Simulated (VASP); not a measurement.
# YCl (R-3m) in VASP: a series of runs, part 2 of 2

VASP 6.6.1. Earlier steps stand in the parts before.

## (3) Electric field gradients, PBEsol

The input, INCAR:

```
SYSTEM = YCl
  PREC = Accurate
  ENCUT = 520
  EDIFF = 1E-8
  ISMEAR = -1
  SIGMA = 0.02
  LREAL = .FALSE.
  LASPH = .TRUE.
  NELM = 80
  ALGO = Normal
  ISIF = 2
  LWAVE = .FALSE.
  LCHARG = .FALSE.
  GGA = PS
  LEFG = .TRUE.
  NBANDS = 26
```

The input, KPOINTS:

```
Automatic mesh
0
G
  8 8 8
  0 0 0
```

The input, POSCAR:

```
YCl
1.0
    1.8761506230      1.0831960672      9.1750000000
   -1.8761506230      1.0831960672      9.1750000000
    0.0000000000     -2.1663921344      9.1750000000
Y Cl
2 2
Direct
    0.2168300000      0.2168300000      0.2168300000
    0.7831700000      0.7831700000      0.7831700000
    0.3883000000      0.3883000000      0.3883000000
    0.6117000000      0.6117000000      0.6117000000
```

Potentials or basis: VASP PAW PBE potentials, release 64 (Y_sv, Cl).

On the command line:

```console
$ cat potpaw_PBE.64/Y_sv/POTCAR potpaw_PBE.64/Cl/POTCAR > POTCAR
$ mpirun -np 1 vasp_std > vasp.out
```

OUTCAR:

```text
SYSTEM = YCl
   PREC = Accurate
   ENCUT = 520
   EDIFF = 1E-8
   ISMEAR = -1
   LREAL = .FALSE.
   LASPH = .TRUE.
   NELM = 80
   ISIF = 2
   GGA = PS

 ion  position               nearest neighbor table
   1  0.217  0.217  0.217-   4 2.75   4 2.75   4 2.75   2 3.51   2 3.51   2 3.51
   2  0.783  0.783  0.783-   3 2.75   3 2.75   3 2.75   1 3.51   1 3.51   1 3.51
   3  0.388  0.388  0.388-   2 2.75   2 2.75   2 2.75
   4  0.612  0.612  0.612-   1 2.75   1 2.75   1 2.75

  LATTYP: Found a trigonal (rhomboedric) cell.
 ALAT       =     9.4272944093
 COS(alpha) =     0.9207879488

  Lattice vectors:

 A1 = (   1.8761506230,   1.0831960672,   9.1750000000)
 A2 = (  -1.8761506230,   1.0831960672,   9.1750000000)
 A3 = (   0.0000000000,  -2.1663921344,   9.1750000000)

Analysis of symmetry for initial positions (statically):
=====================================================================
 Subroutine PRICEL returns:
 Original cell was already a primitive cell.

 Routine SETGRP: Setting up the symmetry group for a
 trigonal (rhombohedral) supercell.

 Subroutine GETGRP returns: Found 12 space group operations
 (whereof 12 operations were pure point group operations)
 out of a pool of 12 trial point group operations.

The static configuration has the point symmetry D_3d.

Analysis of symmetry for dynamics (positions and initial velocities):
=====================================================================
 Subroutine PRICEL returns:
 Original cell was already a primitive cell.

 Routine SETGRP: Setting up the symmetry group for a
 trigonal (rhombohedral) supercell.
[... 862 lines left out ...]

  FORCE on cell =-STRESS in cart. coord.  units (eV):
  Direction    XX          YY          ZZ          XY          YZ          ZX
  --------------------------------------------------------------------------------------
  -------------------------------------------------------------------------------------
  Total       -1.0853543     -1.0853543      0.6418633      0.0000000     -0.0000000      0.0000000
  in kB      -15.5435423    -15.5435423      9.1922326      0.0000000     -0.0000000      0.0000000
  external PRESSURE =      -7.2982840 kB  Pullay stress =       0.0000000 kB

 VOLUME and BASIS-vectors are now :
 -----------------------------------------------------------------------------
  energy-cutoff  :      520.00
  volume of cell :      111.87
      direct lattice vectors                 reciprocal lattice vectors
     1.876150623  1.083196067  9.175000000     0.266503123  0.153865650  0.036330609
    -1.876150623  1.083196067  9.175000000    -0.266503123  0.153865650  0.036330609
     0.000000000 -2.166392134  9.175000000     0.000000000 -0.307731299  0.036330609

 POSITION                                       TOTAL-FORCE (eV/Angst)
 -----------------------------------------------------------------------------------
      0.00000      0.00000      5.96825         0.000000     -0.000000      0.108728
      0.00000      0.00000     21.55675         0.000000      0.000000     -0.108728
      0.00000      0.00000     10.68796         0.000000     -0.000000     -0.006337
      0.00000      0.00000     16.83704         0.000000     -0.000000      0.006337
 -----------------------------------------------------------------------------------
    total drift:                               -0.000000      0.000000     -0.000000

  FREE ENERGIE OF THE ION-ELECTRON SYSTEM (eV)
  ---------------------------------------------------
  free  energy   TOTEN  =       -23.5122325925 eV

  energy  without entropy=      -23.4924802848  energy(sigma->0) =      -23.50235644

 Electric field gradients (V/A^2)
---------------------------------------------------------------------
 ion       V_xx      V_yy      V_zz      V_xy      V_xz      V_yz
---------------------------------------------------------------------
   1      16.259    16.259   -32.517    -0.000    -0.000     0.000
   2      16.259    16.259   -32.517    -0.000     0.000     0.000
   3       2.961     2.961    -5.922     0.000    -0.000     0.000
   4       2.961     2.961    -5.922    -0.000    -0.000     0.000
---------------------------------------------------------------------

 Electric field gradients after diagonalization (V/A^2)
 (convention: |V_zz| > |V_xx| > |V_yy|)
----------------------------------------------------------------------
 ion       V_xx      V_yy      V_zz     asymmetry (V_yy - V_xx)/ V_zz
----------------------------------------------------------------------
   1      16.259    16.259   -32.517       0.000
   2      16.259    16.259   -32.517       0.000
   3       2.961     2.961    -5.922       0.000
   4       2.961     2.961    -5.922       0.000
----------------------------------------------------------------------

           NMR quadrupolar parameters

 Cq : quadrupolar parameter    Cq=e*Q*V_zz/h
 eta: asymmetry parameters     (V_yy - V_xx)/ V_zz
 Q  : nuclear electric quadrupole moment in mb (millibarn)
----------------------------------------------------------------------
 ion       Cq(MHz)       eta       Q (mb)
----------------------------------------------------------------------
   1      -0.079       0.000       1.000
   2      -0.079       0.000       1.000
   3      -0.014       0.000       1.000
   4      -0.014       0.000       1.000
----------------------------------------------------------------------
```

OSZICAR:

```text
N       E                     dE             d eps       ncg     rms          rms(c)
DAV:   1     0.214254070270E+03    0.21425E+03   -0.17421E+04  3396   0.128E+03
DAV:   2    -0.375750828108E+01   -0.21801E+03   -0.21066E+03  4054   0.298E+02
DAV:   3    -0.233167503726E+02   -0.19559E+02   -0.19360E+02  5466   0.681E+01
DAV:   4    -0.244911244239E+02   -0.11744E+01   -0.11682E+01  5302   0.151E+01
DAV:   5    -0.245181165877E+02   -0.26992E-01   -0.26976E-01  5056   0.207E+00    0.413E+01
DAV:   6    -0.236777910227E+02    0.84033E+00   -0.13784E+00  4008   0.604E+00    0.268E+01
DAV:   7    -0.235600311834E+02    0.11776E+00   -0.20357E+00  3796   0.660E+00    0.340E+00
DAV:   8    -0.235109481416E+02    0.49083E-01   -0.40398E-01  3706   0.329E+00    0.110E+00
DAV:   9    -0.235120258372E+02   -0.10777E-02   -0.18914E-02  4836   0.761E-01    0.531E-01
DAV:  10    -0.235120909905E+02   -0.65153E-04   -0.13806E-03  4908   0.230E-01    0.155E-01
DAV:  11    -0.235121988554E+02   -0.10786E-03   -0.45230E-04  4622   0.135E-01    0.712E-02
DAV:  12    -0.235122178118E+02   -0.18956E-04   -0.77248E-05  4990   0.453E-02    0.207E-02
DAV:  13    -0.235122312698E+02   -0.13458E-04   -0.18832E-05  4482   0.208E-02    0.136E-02
DAV:  14    -0.235122321199E+02   -0.85010E-06   -0.20491E-06  4436   0.737E-03    0.444E-03
DAV:  15    -0.235122325162E+02   -0.39638E-06   -0.98932E-07  4080   0.497E-03    0.166E-03
DAV:  16    -0.235122325723E+02   -0.56096E-07   -0.52349E-08  4054   0.120E-03    0.118E-03
DAV:  17    -0.235122325948E+02   -0.22418E-07   -0.16274E-08  3624   0.627E-04    0.339E-04
DAV:  18    -0.235122325925E+02    0.22296E-08   -0.12532E-09  2460   0.190E-04
   1 F= -.23512233E+02 E0= -.23502356E+02  d E =-.197523E-01
```

Wall time 12 min (1 thread of Intel Xeon Platinum 8559C (Emerald Rapids), shared host); peak memory 0.8 GiB.

What came out:

- Free energy: -23.5122 eV
- Pressure: -0.7 GPa
- Largest force: 0.109 eV/Å
- Band gap on the k mesh: zero (bands 18 and 19 overlap by 0.14 eV)
- Largest electric field gradient by atom: Y -32.5; Cl -5.9 V/Å²

Forces in eV/Å, atoms in the order of the input:
```
Y    0.000  0.000  0.109
Y    0.000  0.000 -0.109
Cl   0.000  0.000 -0.006
Cl   0.000  0.000  0.006
```

Stress tensor (GPa, compression positive):
```
-1.55  0.00  0.00
 0.00 -1.55  0.00
 0.00  0.00  0.92
```

Electric field gradients, principal values (V/Å²):
| atom | least | middle | greatest (by size) |
| --- | --- | --- | --- |
| 1 Y | 16.259 | 16.259 | -32.517 |
| 2 Y | 16.259 | 16.259 | -32.517 |
| 3 Cl | 2.961 | 2.961 | -5.922 |
| 4 Cl | 2.961 | 2.961 | -5.922 |

Caveat: without QUAD_EFG the Cq values of the log hold for a quadrupole moment of 1 mb, not for the nuclei; the PAW data sets were made with another functional, which shifts forces and pressure a little.
